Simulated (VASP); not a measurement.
# Li (P6_3/mmc) in VASP: further runs

Li is run at these levels: LDA; tasks: single point, relaxation of cell and atoms.

Everything below comes from runs of VASP 6.6.1. Logs are shortened: lines on timing, memory, paths and dates and some standing lists are left out, and cuts for length are marked.

## Step 1: The cell of the first run

Symmetry: P6_3/mmc, No. 194, hexagonal system. Conventional cell: a = 2.991 Å, b = 2.991 Å, c = 4.894 Å, α = 90.00°, β = 90.00°, γ = 120.00°. Li (site symmetry -6m2) has 12 Li at 2.99 Å within 3.9 Å.

## Step 2: Single point, LDA

The input, INCAR:

```
SYSTEM = Li
PREC = Accurate ; ENCUT = 520
EDIFF = 1E-7 ; ISMEAR = 1
SIGMA = 0.15 ; LREAL = .FALSE.
LASPH = .TRUE. ; NELM = 80
ALGO = Fast ; ISIF = 2
LWAVE = .FALSE. ; LCHARG = .FALSE.
GGA = CA ; NBANDS = 10
```

The input, KPOINTS:

```
Automatic mesh
0
G
  16 16 8
  0 0 0
```

The input, POSCAR:

```
Li
1.0
    2.9911553891      0.0000000000      0.0000000000
   -1.4955776946      2.5904165536      0.0000000000
    0.0000000000      0.0000000000      4.8935472955
Li
2
Direct
    0.3333333333      0.6666666667      0.2500000000
    0.6666666667      0.3333333333      0.7500000000
```

Potentials or basis: VASP PAW LDA potentials, release 64 (Li_sv).

Run with:

```
$ cat potpaw_LDA.64/Li_sv/POTCAR > POTCAR
$ mpirun -np 1 vasp_std > vasp.out
```

OUTCAR:

```text
SYSTEM = Li
   PREC = Accurate
   ENCUT = 520
   EDIFF = 1E-7
   ISMEAR = 1
   LREAL = .FALSE.
   LASPH = .TRUE.
   NELM = 80
   ISIF = 2
   GGA = CA

 ion  position               nearest neighbor table
   1  0.333  0.667  0.250-
   2  0.667  0.333  0.750-

  LATTYP: Found a hexagonal cell.
 ALAT       =     2.9911553891
 C/A-ratio  =     1.6360057098

  Lattice vectors:

 A1 = (   2.9911553891,   0.0000000000,   0.0000000000)
 A2 = (  -1.4955776946,   2.5904165536,   0.0000000000)
 A3 = (   0.0000000000,   0.0000000000,   4.8935472955)

Analysis of symmetry for initial positions (statically):
=====================================================================
 Subroutine PRICEL returns:
 Original cell was already a primitive cell.

 Routine SETGRP: Setting up the symmetry group for a
 hexagonal supercell.

 Subroutine GETGRP returns: Found 24 space group operations
 (whereof 12 operations were pure point group operations)
 out of a pool of 24 trial point group operations.

The static configuration has the point symmetry D_3d.
 The point group associated with its full space group is D_6h.

Analysis of symmetry for dynamics (positions and initial velocities):
=====================================================================
 Subroutine PRICEL returns:
 Original cell was already a primitive cell.

 Routine SETGRP: Setting up the symmetry group for a
 hexagonal supercell.

 Subroutine GETGRP returns: Found 24 space group operations
 (whereof 12 operations were pure point group operations)
 out of a pool of 24 trial point group operations.

The dynamic configuration has the point symmetry D_3d.
 The point group associated with its full space group is D_6h.

 Subroutine INISYM returns: Found 24 space group operations
 (whereof 12 operations are pure point group operations),
 and found     1 'primitive' translations

----------------------------------------------------------------------------------------

                                     Primitive cell

  volume of cell :      37.9169

  direct lattice vectors                    reciprocal lattice vectors
     2.991155389  0.000000000  0.000000000     0.334318974  0.193019149  0.000000000
    -1.495577695  2.590416554  0.000000000     0.000000000  0.386038299  0.000000000
     0.000000000  0.000000000  4.893547296     0.000000000  0.000000000  0.204350738

  length of vectors
     2.991155389  2.991155389  4.893547296     0.386038299  0.386038299  0.204350738

  position of ions in fractional coordinates (direct lattice)
     0.333333333  0.666666667  0.250000000
     0.666666667  0.333333333  0.750000000

  ion indices of the primitive-cell ions
   primitive index   ion index
                 1           1
                 2           2

----------------------------------------------------------------------------------------

 KPOINTS: Automatic mesh

Automatic generation of k-mesh.
 Grid dimensions read from file:
 generate k-points for:   16   16    8

 Generating k-lattice:

  Cartesian coordinates                     Fractional coordinates (reciprocal lattice)
     0.020894936  0.012063697  0.000000000     0.062500000  0.000000000  0.000000000
     0.000000000  0.024127394  0.000000000     0.000000000  0.062500000  0.000000000
     0.000000000  0.000000000  0.025543842     0.000000000  0.000000000  0.125000000

  Length of vectors
     0.024127394  0.024127394  0.025543842

  Shift w.r.t. Gamma in fractional coordinates (k-lattice)
     0.000000000  0.000000000  0.000000000

 Subroutine IBZKPT returns following result:
 ===========================================

 Found    150 irreducible k-points:

 Following reciprocal coordinates:
            Coordinates               Weight
  0.000000  0.000000  0.000000      1.000000
  0.062500  0.000000  0.000000      6.000000
  0.125000  0.000000  0.000000      6.000000
  0.187500  0.000000  0.000000      6.000000
  0.250000  0.000000  0.000000      6.000000
  0.312500 -0.000000  0.000000      6.000000
[... 16 lines left out ...]
  0.187500  0.187500  0.000000      6.000000
  0.250000  0.187500  0.000000     12.000000
 [... further k-points ...]
   k-points           NKPTS =    150   k-points in BZ     NKDIM =    150   number of bands    NBANDS=     10
   number of dos      NEDOS =    301   number of ions     NIONS =      2
   total plane-waves  NPLWV =  20736
   dimension x,y,z NGX =    24 NGY =   24 NGZ =   36
   dimension x,y,z NGXF=    48 NGYF=   48 NGZF=   72
   ions per type =               2
   NGX,Y,Z   is equivalent  to a cutoff of  13.34, 13.34, 12.23 a.u.
   NGXF,Y,Z  is equivalent  to a cutoff of  26.68, 26.68, 24.46 a.u.
 SYSTEM =  Li
   PREC   = accura    normal or accurate (medium, high low for compatibility)
   ISTART =      0    job   : 0-new  1-cont  2-samecut
   ICHARG =      2    charge: 1-file 2-atom 10-const
   ISPIN  =      1    spin polarized calculation?
   LNONCOLLINEAR =      F non collinear calculations
   LSORBIT =      F    spin-orbit coupling
   LASPH  =      T    aspherical Exc in radial PAW
   ENCUT  =  520.0 eV  38.22 Ry    6.18 a.u.   5.56  5.56  9.10*2*pi/ulx,y,z
   NELM   =     80;   NELMIN=  2; NELMDL= -5     # of ELM steps
   EDIFF  = 0.1E-06   stopping-criterion for ELM
   LREAL  =      F    real-space projection
   EDIFFG = 0.1E-05   stopping-criterion for IOM
   NSW    =      0    number of steps for IOM
   IBRION =     -1    ionic relax: 0-MD 1-quasi-New 2-CG
   NFREE  =      0    steps in history (QN), initial steepest desc. (CG)
   ISIF   =      2    stress and relaxation
   ISYM   =      2    0-nonsym 1-usesym 2-fastsym
   POTIM  = 0.5000    time-step for ionic-motion
   TEBEG  =    0.0;   TEEND  =   0.0 temperature during run
   PSTRESS=    0.0 pullay stress
   NELECT =       6.0000    total number of electrons
   NUPDOWN=      -1.0000    fix difference up-down
   EMIN   =  10.00;   EMAX   =-10.00  energy-range for DOS
   EFERMI =   0.00;   METHOD = LEGACY
   ISMEAR =     1;   SIGMA  =   0.15  broadening in eV -4-tet -1-fermi 0-gaus
   EFERMI_NEDOS =   21; number of points for ismear=-14 and -15
   IALGO  =     68    algorithm
   IMIX   =      4    mixing-type and parameters
     AMIX     =   0.40;   BMIX     =  1.00
     AMIX_MAG =   1.60;   BMIX_MAG =  1.00
  volume/ion in A,a.u.               =      18.96       127.94
  Fermi-wavevector in a.u.,A,eV,Ry     =   0.885485  1.673324 10.668102  0.784083
  Thomas-Fermi vector in A             =   2.006524
   LORBIT       =      0    0 simple, 1 ext, 2 COOP (PROOUT), +10 PAW based schemes
   GGA     = CA    functional components
   LHFCALC =     F    Hartree Fock is set to
   AEXX    =    0.0000 exact exchange contribution
   IVDW    =     0    specifies the selected vdW correction
   LEPSILON=     F    determine dielectric tensor
   LRPA    =     F    only Hartree local field effects (RPA)
 non-spin polarized calculation
 RMM-DIIS sequential band-by-band and
 Methfessel and Paxton  Order N= 1 SIGMA  =   0.15
  energy-cutoff  :      520.00
  volume of cell :       37.92
 maximum number of plane-waves:      1044
 NGX is ok and might be reduce to    24
   NGX = 11   NGY = 11   NGZ = 19

 number of electron       6.0000006 magnetization

 Free energy of the ion-electron system (eV)
  ---------------------------------------------------
  ext. energy  EPLUGINS =         0.00000000
  ---------------------------------------------------
  free energy    TOTEN  =        -4.09395667 eV

  energy without entropy =       -4.09450027  energy(sigma->0) =       -4.09413787

 E-fermi :   0.7940     XC(G=0):  -7.3149

 val. band max:        0.7659564147   @ k =   0.2500   0.0000   0.2500
 cond. band min:       0.8126582899   @ k =   0.0625   0.0000   0.0000
 fundamental gap:      0.0467018751
 Fermi energy:         0.7939625028

 k-point     1 :       0.0000    0.0000    0.0000
  band No.  band energies     occupation
      1     -44.7273      2.00000
      2     -44.7011      2.00000
      3      -2.7814      2.00000
      4       0.7269      1.67912
      5       3.9701      0.00000
      6      13.6575      0.00000
      7      13.6575      0.00000
      8      15.1282      0.00000
      9      15.1282      0.00000
     10      15.6787      0.00000

 k-point     2 :       0.0625    0.0000    0.0000
  band No.  band energies     occupation
      1     -44.7263      2.00000
      2     -44.7007      2.00000
      3      -2.7189      2.00000
      4       0.8127      0.79085
      5       3.9876      0.00000
      6      12.9701      0.00000
      7      13.1603      0.00000
      8      15.1237      0.00000
      9      15.4316      0.00000
     10      15.6127      0.00000

 k-point     3 :       0.1250    0.0000    0.0000
  band No.  band energies     occupation
      1     -44.7238      2.00000
      2     -44.6995      2.00000
      3      -2.5317      2.00000
      4       1.0696     -0.02604
      5       4.0364      0.00000
      6      11.5039      0.00000
      7      12.3133      0.00000
      8      15.0690      0.00000
      9      15.2880      0.00000
     10      15.5874      0.00000

 k-point     4 :       0.1875    0.0000    0.0000
  band No.  band energies     occupation
      1     -44.7198      2.00000
      2     -44.6977      2.00000
      3      -2.2190      2.00000
      4       1.4973     -0.00000
      5       4.0973      0.00000
      6       9.9041      0.00000
      7      11.4977      0.00000
      8      14.3378      0.00000
      9      14.4879      0.00000
     10      15.3198      0.00000
[... 222 lines left out ...]
 k-point    22 :       0.4375    0.1250    0.0000
  band No.  band energies     occupation
      1     -44.6996      2.00000
      2     -44.6925      2.00000
      3       0.9333     -0.03213
      4       2.1087     -0.00000
      5       5.8698      0.00000
      6       6.7563      0.00000
      7       7.0912      0.00000
      8       7.3276      0.00000
      9      11.0303      0.00000
     10      13.3193      0.00000

 k-point    23 :       0.1875    0.1875    0.0000
  band No.  band energies     occupation
      1     -44.7089      2.00000
      2     -44.6937      2.00000
      3      -1.0849      2.00000
      4       3.0276     -0.00000
      5       4.2247      0.00000
      6       6.9080      0.00000
      7       8.7122      0.00000
      8      11.7592      0.00000
      9      12.9764      0.00000
     10      13.3703      0.00000

 k-point    24 :       0.2500    0.1875    0.0000
  band No.  band energies     occupation
      1     -44.7046      2.00000
      2     -44.6928      2.00000
      3      -0.4542      2.00000
      4       3.8680      0.00000
      5       4.0732      0.00000
      6       5.8902      0.00000
      7       8.0888      0.00000
      8      10.4487      0.00000
      9      12.3258      0.00000
     10      12.7234      0.00000

 [... further k-points ...]

------------------------ aborting loop because EDIFF is reached ----------------------------------------

  FORCE on cell =-STRESS in cart. coord.  units (eV):
  Direction    XX          YY          ZZ          XY          YZ          ZX
  --------------------------------------------------------------------------------------
  -------------------------------------------------------------------------------------
  Total       -0.0238285     -0.0238285     -0.0217899      0.0000000     -0.0000000      0.0000000
  in kB       -1.0068725     -1.0068725     -0.9207314      0.0000000     -0.0000000      0.0000000
  external PRESSURE =      -0.9781588 kB  Pullay stress =       0.0000000 kB

 VOLUME and BASIS-vectors are now :
 -----------------------------------------------------------------------------
  energy-cutoff  :      520.00
  volume of cell :       37.92
      direct lattice vectors                 reciprocal lattice vectors
     2.991155389  0.000000000  0.000000000     0.334318974  0.193019149  0.000000000
    -1.495577695  2.590416554  0.000000000     0.000000000  0.386038299  0.000000000
     0.000000000  0.000000000  4.893547296     0.000000000  0.000000000  0.204350738

 POSITION                                       TOTAL-FORCE (eV/Angst)
 -----------------------------------------------------------------------------------
     -0.00000      1.72694      1.22339        -0.000000      0.000000      0.000000
      1.49558      0.86347      3.67016         0.000000     -0.000000      0.000000
 -----------------------------------------------------------------------------------
    total drift:                                0.000000     -0.000000      0.000000

  FREE ENERGIE OF THE ION-ELECTRON SYSTEM (eV)
  ---------------------------------------------------
  free  energy   TOTEN  =        -4.0939566661 eV

  energy  without entropy=       -4.0945002745  energy(sigma->0) =       -4.09413787
```

Wall time 18 s (1 thread of Intel Xeon 6975P-C (Granite Rapids), shared host); peak memory 0.15 GiB.

Results:

```
Free energy            : -4.0940 eV
Band gap on the k mesh : zero (band 3 reaches 2.75 eV, above the bottom of band 4 at -1.67 eV)
```

Levels at points of the mesh, in eV from the Fermi level:
```tsv
k point	band 1	band 2	band 3	band 4	band 5	band 6
(0.00, 0.00, 0.00)	-45.52	-45.50	-3.58	-0.07	3.18	12.86
(0.50, 0.00, 0.00)	-45.49	-45.49	-0.10	1.13	4.82	6.07
(0.00, 0.00, 0.50)	-45.51	-45.51	-2.46	-2.46	8.29	8.29
(0.50, 0.00, 0.50)	-45.49	-45.49	0.67	0.67	3.76	3.76
```

Caveat: the cutoff is under 1.25 times the usual one of these potentials, so pressure, stress and relaxed cells hold a basis-set (Pulay) error.

(Continued in part 2 of 2.)
